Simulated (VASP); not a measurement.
# Gd2CCl2 (P-3m1) in VASP: single point with PBEsol+D3(BJ)+U

Aim: the single point of Gd2CCl2 with PBEsol+D3(BJ)+U.

All numbers are computed with VASP 6.6.1; they aren't measurements. Logs are shortened: lines on timing, memory, paths and dates and some standing lists are left out, and cuts for length are marked.

## Step 1: The cell of the first run

Symmetry: P-3m1, No. 164, trigonal system. Conventional cell: a = 3.763 Å, b = 3.763 Å, c = 9.459 Å, α = 90.00°, β = 90.00°, γ = 120.00°. Within 3.6 Å of Gd (site symmetry 3m) lie 3 C at 2.57 Å and 3 Cl at 2.81 Å and 3 Gd at 3.50 Å. C (site symmetry -3m) has 6 Gd at 2.57 Å within 3.4 Å. Within 3.9 Å of Cl (site symmetry 3m) lie 3 Gd at 2.81 Å and 9 Cl at 3.76 to 3.81 Å and 3 C at 3.84 Å.

## Step 2: Single point, PBEsol+D3(BJ)+U, collinear spin, ferromagnetic start

File INCAR:

```
ALGO = Normal ; EDIFF = 1E-6
ENCUT = 600 ; GGA = PS
GGA_COMPAT = False ; ISIF = 2
ISMEAR = 0 ; ISPIN = 2
IVDW = 12 ; LASPH = True
LCHARG = True ; LDAU = True
LDAUJ = 0 0 0 ; LDAUL = 3 -1 -1
LDAUPRINT = 1 ; LDAUTYPE = 2
LDAUU = 8 0 0 ; LELF = True
LMAXMIX = 6 ; LORBIT = 11
LREAL = False ; LVHAR = True
LWAVE = False ; MAGMOM = 7 7 0 0 0
NBANDS = 39 ; NELM = 200
PREC = Accurate ; SIGMA = 0.1
```

File KPOINTS:

```
k-points
0
Gamma
  6 6 2
```

File POSCAR:

```
Gd2CCl2
1.0
    3.7633000000      0.0000000000      0.0000000000
   -1.8816500000      3.2591134020      0.0000000000
    0.0000000000      0.0000000000      9.4593000000
Gd C Cl
2 1 2
Direct
    0.3333333330      0.6666666670      0.3547500000
    0.6666666670      0.3333333330      0.6452500000
    0.0000000000      0.0000000000      0.5000000000
    0.3333333330      0.6666666670      0.8343000000
    0.6666666670      0.3333333330      0.1657000000
```

Potentials or basis: VASP PAW PBE potentials, release 64 (Gd, C, Cl).

The run is started by

```sh
> cat potpaw_PBE.64/Gd/POTCAR potpaw_PBE.64/C/POTCAR potpaw_PBE.64/Cl/POTCAR > POTCAR
> mpirun -np 1 vasp_std > vasp.out
```

OUTCAR:

```text
EDIFF = 1E-6
   ENCUT = 600
   GGA = PS
   ISIF = 2
   ISMEAR = 0
   ISPIN = 2
   IVDW = 12
   LASPH = True
   LORBIT = 11
   LREAL = False
   NELM = 200
   PREC = Accurate
 IVDW          = 12

 ion  position               nearest neighbor table
   1  0.333  0.667  0.355-   3 2.57   3 2.57   3 2.57   5 2.81   5 2.81   5 2.81   2 3.50   2 3.50
                             2 3.50
   2  0.667  0.333  0.645-   3 2.57   3 2.57   3 2.57   4 2.81   4 2.81   4 2.81   1 3.50   1 3.50
                             1 3.50
   3  0.000  0.000  0.500-   1 2.57   2 2.57   1 2.57   2 2.57   2 2.57   1 2.57
   4  0.333  0.667  0.834-   2 2.81   2 2.81   2 2.81
   5  0.667  0.333  0.166-   1 2.81   1 2.81   1 2.81

  LATTYP: Found a hexagonal cell.
 ALAT       =     3.7633000000
 C/A-ratio  =     2.5135652220

  Lattice vectors:

 A1 = (   3.7633000000,   0.0000000000,   0.0000000000)
 A2 = (  -1.8816500000,   3.2591134020,   0.0000000000)
 A3 = (   0.0000000000,   0.0000000000,   9.4593000000)

Analysis of symmetry for initial positions (statically):
=====================================================================
 Subroutine PRICEL returns:
 Original cell was already a primitive cell.

 Routine SETGRP: Setting up the symmetry group for a
 hexagonal supercell.

 Subroutine GETGRP returns: Found 12 space group operations
 (whereof 12 operations were pure point group operations)
 out of a pool of 24 trial point group operations.

The static configuration has the point symmetry D_3d.

Analysis of symmetry for dynamics (positions and initial velocities):
=====================================================================
 Subroutine PRICEL returns:
 Original cell was already a primitive cell.

 Routine SETGRP: Setting up the symmetry group for a
 hexagonal supercell.

 Subroutine GETGRP returns: Found 12 space group operations
 (whereof 12 operations were pure point group operations)
 out of a pool of 24 trial point group operations.

The dynamic configuration has the point symmetry D_3d.

Analysis of structural, dynamic, and magnetic symmetry:
=====================================================================
 Subroutine PRICEL returns:
 Original cell was already a primitive cell.

 Routine SETGRP: Setting up the symmetry group for a
 hexagonal supercell.

 Subroutine GETGRP returns: Found 12 space group operations
[... 220 lines left out ...]
  o =  0.9929  v =  0.0000  0.8722 -0.0000 -0.0000  0.4892 -0.0000 -0.0000  0.0000  0.0000  0.0000  0.0000  0.0000  0.0000  0.0000      0.0000  0.0000  0.0000  0.0000  0.0000  0.0000  0.0000  0.0000  0.0000  0.0000  0.0000  0.0000  0.0000  0.0000

 number of electron      54.0000006 magnetization      14.0000031

 Free energy of the ion-electron system (eV)
  ---------------------------------------------------
  ext. energy  EPLUGINS =         0.00000000
  ---------------------------------------------------
  free energy    TOTEN  =       -44.22120869 eV

  energy without entropy =      -44.22117521  energy(sigma->0) =      -44.22119195

 E-fermi :   2.4162     XC(G=0):  -9.7022

 val. band max:        2.1977664451   @ k =   0.5000   0.0000   0.5000
 cond. band min:       2.6237439540   @ k =   0.5000   0.0000   0.0000
 fundamental gap:      0.4259775089
 Fermi energy:         2.4162441596

 spin component 1

 k-point     1 :       0.0000    0.0000    0.0000
  band No.  band energies     occupation
      1     -41.8532      1.00000
      2     -41.8081      1.00000
      3     -19.5587      1.00000
      4     -19.1166      1.00000
      5     -19.0647      1.00000
      6     -19.0647      1.00000
[... 577 lines left out ...]
     38       6.8046      0.00000
     39       7.2217      0.00000
 Fermi energy:         2.4162441596

 spin component 2

 k-point     1 :       0.0000    0.0000    0.0000
  band No.  band energies     occupation
      1     -38.7219      1.00000
      2     -38.6634      1.00000
      3     -17.5181      1.00000
      4     -16.9742      1.00000
      5     -16.8317      1.00000
      6     -16.8317      1.00000
[... 577 lines left out ...]
     38       8.1345      0.00000
     39       8.5200      0.00000

------------------------ aborting loop because EDIFF is reached ----------------------------------------

 Edisp (eV)   -1.39472

 E8    (eV) :    -0.9443

  FORCE on cell =-STRESS in cart. coord.  units (eV):
  Direction    XX          YY          ZZ          XY          YZ          ZX
  --------------------------------------------------------------------------------------
  -------------------------------------------------------------------------------------
  Total      -2.95758    -2.95758    -3.18158    -0.00000     0.00000     0.00000
  in kB     -40.84323   -40.84323   -43.93658    -0.00000     0.00000     0.00000
  external pressure =      -41.87 kB  Pullay stress =        0.00 kB

 VOLUME and BASIS-vectors are now :
 -----------------------------------------------------------------------------
  energy-cutoff  :      600.00
  volume of cell :      116.02
      direct lattice vectors                 reciprocal lattice vectors
     3.763300000  0.000000000  0.000000000     0.265724231  0.153415957  0.000000000
    -1.881650000  3.259113402  0.000000000     0.000000000  0.306831913  0.000000000
     0.000000000  0.000000000  9.459300000     0.000000000  0.000000000  0.105716068

 POSITION                                       TOTAL-FORCE (eV/Angst)
 -----------------------------------------------------------------------------------
     -0.00000      2.17274      3.35569        -0.000000      0.000000     -0.155990
      1.88165      1.08637      6.10361        -0.000000      0.000000      0.155990
      0.00000      0.00000      4.72965         0.000000      0.000000     -0.000000
     -0.00000      2.17274      7.89189         0.000000      0.000000     -0.385464
      1.88165      1.08637      1.56741         0.000000      0.000000      0.385464
 -----------------------------------------------------------------------------------
    total drift:                               -0.000000     -0.000000     -0.000000

  FREE ENERGIE OF THE ION-ELECTRON SYSTEM (eV)
  ---------------------------------------------------
  free  energy   TOTEN  =       -45.6159248171 eV

  energy  without entropy=      -45.6158913333  energy(sigma->0) =      -45.61590808

 total charge

# of ion       s       p       d       f       tot
--------------------------------------------------
    1        2.033   5.627   0.526   6.961  15.146
    2        2.033   5.627   0.526   6.961  15.146
    3        0.861   1.399   0.000   0.000   2.259
    4        1.589   3.519   0.000   0.000   5.108
    5        1.589   3.519   0.000   0.000   5.108
--------------------------------------------------
tot          8.106  19.691   1.051  13.921  42.768

 magnetization (x)

# of ion       s       p       d       f       tot
--------------------------------------------------
    1       -0.005  -0.077   0.055   6.911   6.885
    2       -0.005  -0.077   0.055   6.911   6.885
    3       -0.014  -0.089   0.000   0.000  -0.103
    4       -0.001  -0.025   0.000   0.000  -0.026
    5       -0.001  -0.025   0.000   0.000  -0.026
--------------------------------------------------
tot         -0.025  -0.294   0.111  13.822  13.614
```

Run time: 9.4 min. Hardware: 1 thread of Intel Xeon (Emerald Rapids), shared host; peak memory 0.4 GiB.

Results:

| Quantity | Value |
| --- | --- |
| Free energy | -45.6159 eV |
| Pressure | -4.2 GPa |
| Largest force | 0.385 eV/Å |
| Band gap on the k mesh | 0.43 eV (least direct gap 0.44 eV) |
| Net moment | 14.00 μB per cell |
| Site moments | Gd +6.88; C -0.10; Cl -0.03 μB |
| Valence electrons inside the program's atomic spheres | Gd 15.15; C 2.26; Cl 5.11 |
| Dispersion energy per atom | -0.279 eV |

Forces on the atoms (eV/Å):
```
Gd   0.000  0.000 -0.156
Gd   0.000  0.000  0.156
C    0.000  0.000  0.000
Cl   0.000  0.000 -0.385
Cl   0.000  0.000  0.385
```

Stress tensor (GPa, compression positive):
```
-4.08  0.00  0.00
 0.00 -4.08  0.00
 0.00  0.00 -4.39
```

Levels at points of the mesh, in eV from the valence-band top:
Spin up:
```tsv
k point	band 31	band 32	band 33	band 34	band 35	band 36	band 37	band 38
(0.00, 0.00, 0.00)	-2.81	-0.83	-0.09	-0.09	2.50	2.50	2.77	3.70
(0.50, 0.00, 0.00)	-3.00	-1.28	-0.31	-0.08	0.43	3.89	5.22	5.28
(0.00, 0.00, 0.50)	-2.74	-1.21	-0.11	-0.11	2.52	2.52	2.73	3.74
(0.50, 0.00, 0.50)	-3.10	-1.41	-0.34	-0.06	0.52	3.85	5.02	5.22
```
Spin down:
| k point | band 17 | band 18 | band 19 | band 20 | band 21 | band 22 | band 23 | band 24 |
| --- | --- | --- | --- | --- | --- | --- | --- | --- |
| (0.00, 0.00, 0.00) | -2.83 | -0.85 | -0.13 | -0.13 | 3.21 | 3.21 | 3.39 | 3.76 |
| (0.50, 0.00, 0.00) | -2.99 | -1.07 | -0.14 | -0.01 | 0.96 | 4.02 | 4.89 | 5.27 |
| (0.00, 0.00, 0.50) | -2.75 | -1.18 | -0.14 | -0.14 | 3.22 | 3.22 | 3.35 | 3.87 |
| (0.50, 0.00, 0.50) | -3.07 | -1.19 | -0.16 | 0.00 | 1.05 | 3.92 | 4.74 | 5.32 |

Eigenvalues of the final occupation matrices:
```tsv
site	spin	trace	eigenvalues
site 1 f	1	6.94	0.99 0.99 0.99 0.99 0.99 0.99 0.99
site 1 f	2	0.03	0.00 0.00 0.00 0.00 0.01 0.01 0.01
site 2 f	1	6.94	0.99 0.99 0.99 0.99 0.99 0.99 0.99
site 2 f	2	0.03	0.00 0.00 0.00 0.00 0.01 0.01 0.01
```

Caveat: the cell stands under tension; the PAW data sets were made with another functional, which shifts forces and pressure a little; spin-orbit coupling is left out, which moves the levels of the heavy elements.
